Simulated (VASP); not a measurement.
PbO2 (rutile): computed properties

These are LDA (Ceperley-Alder, Perdew-Zunger), VASP's LDA PAW potentials (set 64) (plane waves; VASP) values and carry that method's errors.

```json
{
 "space_group": "P4_2/mnm (136)",
 "cell": "a = b = 4.940 Å, c = 3.396 Å, α = β = γ = 90.00°",
 "volume_per_atom": "13.81 Å³/atom",
 "density": "9.59 g/cm³",
 "optical Γ-point spectrum": "19i, 89, 131 (×2), 183 (×2), 261, 386 (×2), 388, 474, 507 (×2), 526, 642 cm⁻¹"
}
```

```yaml
crystal:
  lattice:
    - [4.93972, 0.00000, 0.00000]
    - [0.00000, 4.93972, 0.00000]
    - [0.00000, 0.00000, 3.39622]
  atoms:
    - { symbol: Pb, position: [0.00000, 0.00000, 0.00000] }
    - { symbol: Pb, position: [0.50000, 0.50000, 0.50000] }
    - { symbol: O, position: [0.30730, 0.30730, 0.00000] }
    - { symbol: O, position: [0.80730, 0.19270, 0.50000] }
    - { symbol: O, position: [0.19270, 0.80730, 0.50000] }
    - { symbol: O, position: [0.69270, 0.69270, 0.00000] }
```

Measured: a 4.958 Å (computed value off by -0.4 %), c 3.388 Å (computed value off by +0.2 %), as given by Zenji Hiroi, Progress in Solid State Chemistry (2015), arXiv:1503.02262. The calculation is for a static lattice, while the measured a, c hold thermal and zero-point effects, which are part of the difference.  Unless said otherwise, spin-orbit coupling is left out, though it shifts the bands of the heavy elements here.

The compound is PbO2 in the rutile structure. It was relaxed first. Symmetry was kept, so distortions that lower it aren't found. The imaginary mode (19i cm⁻¹) says that the structure isn't a minimum in this calculation, but so small a value may come from the 5×5×7 k-mesh.
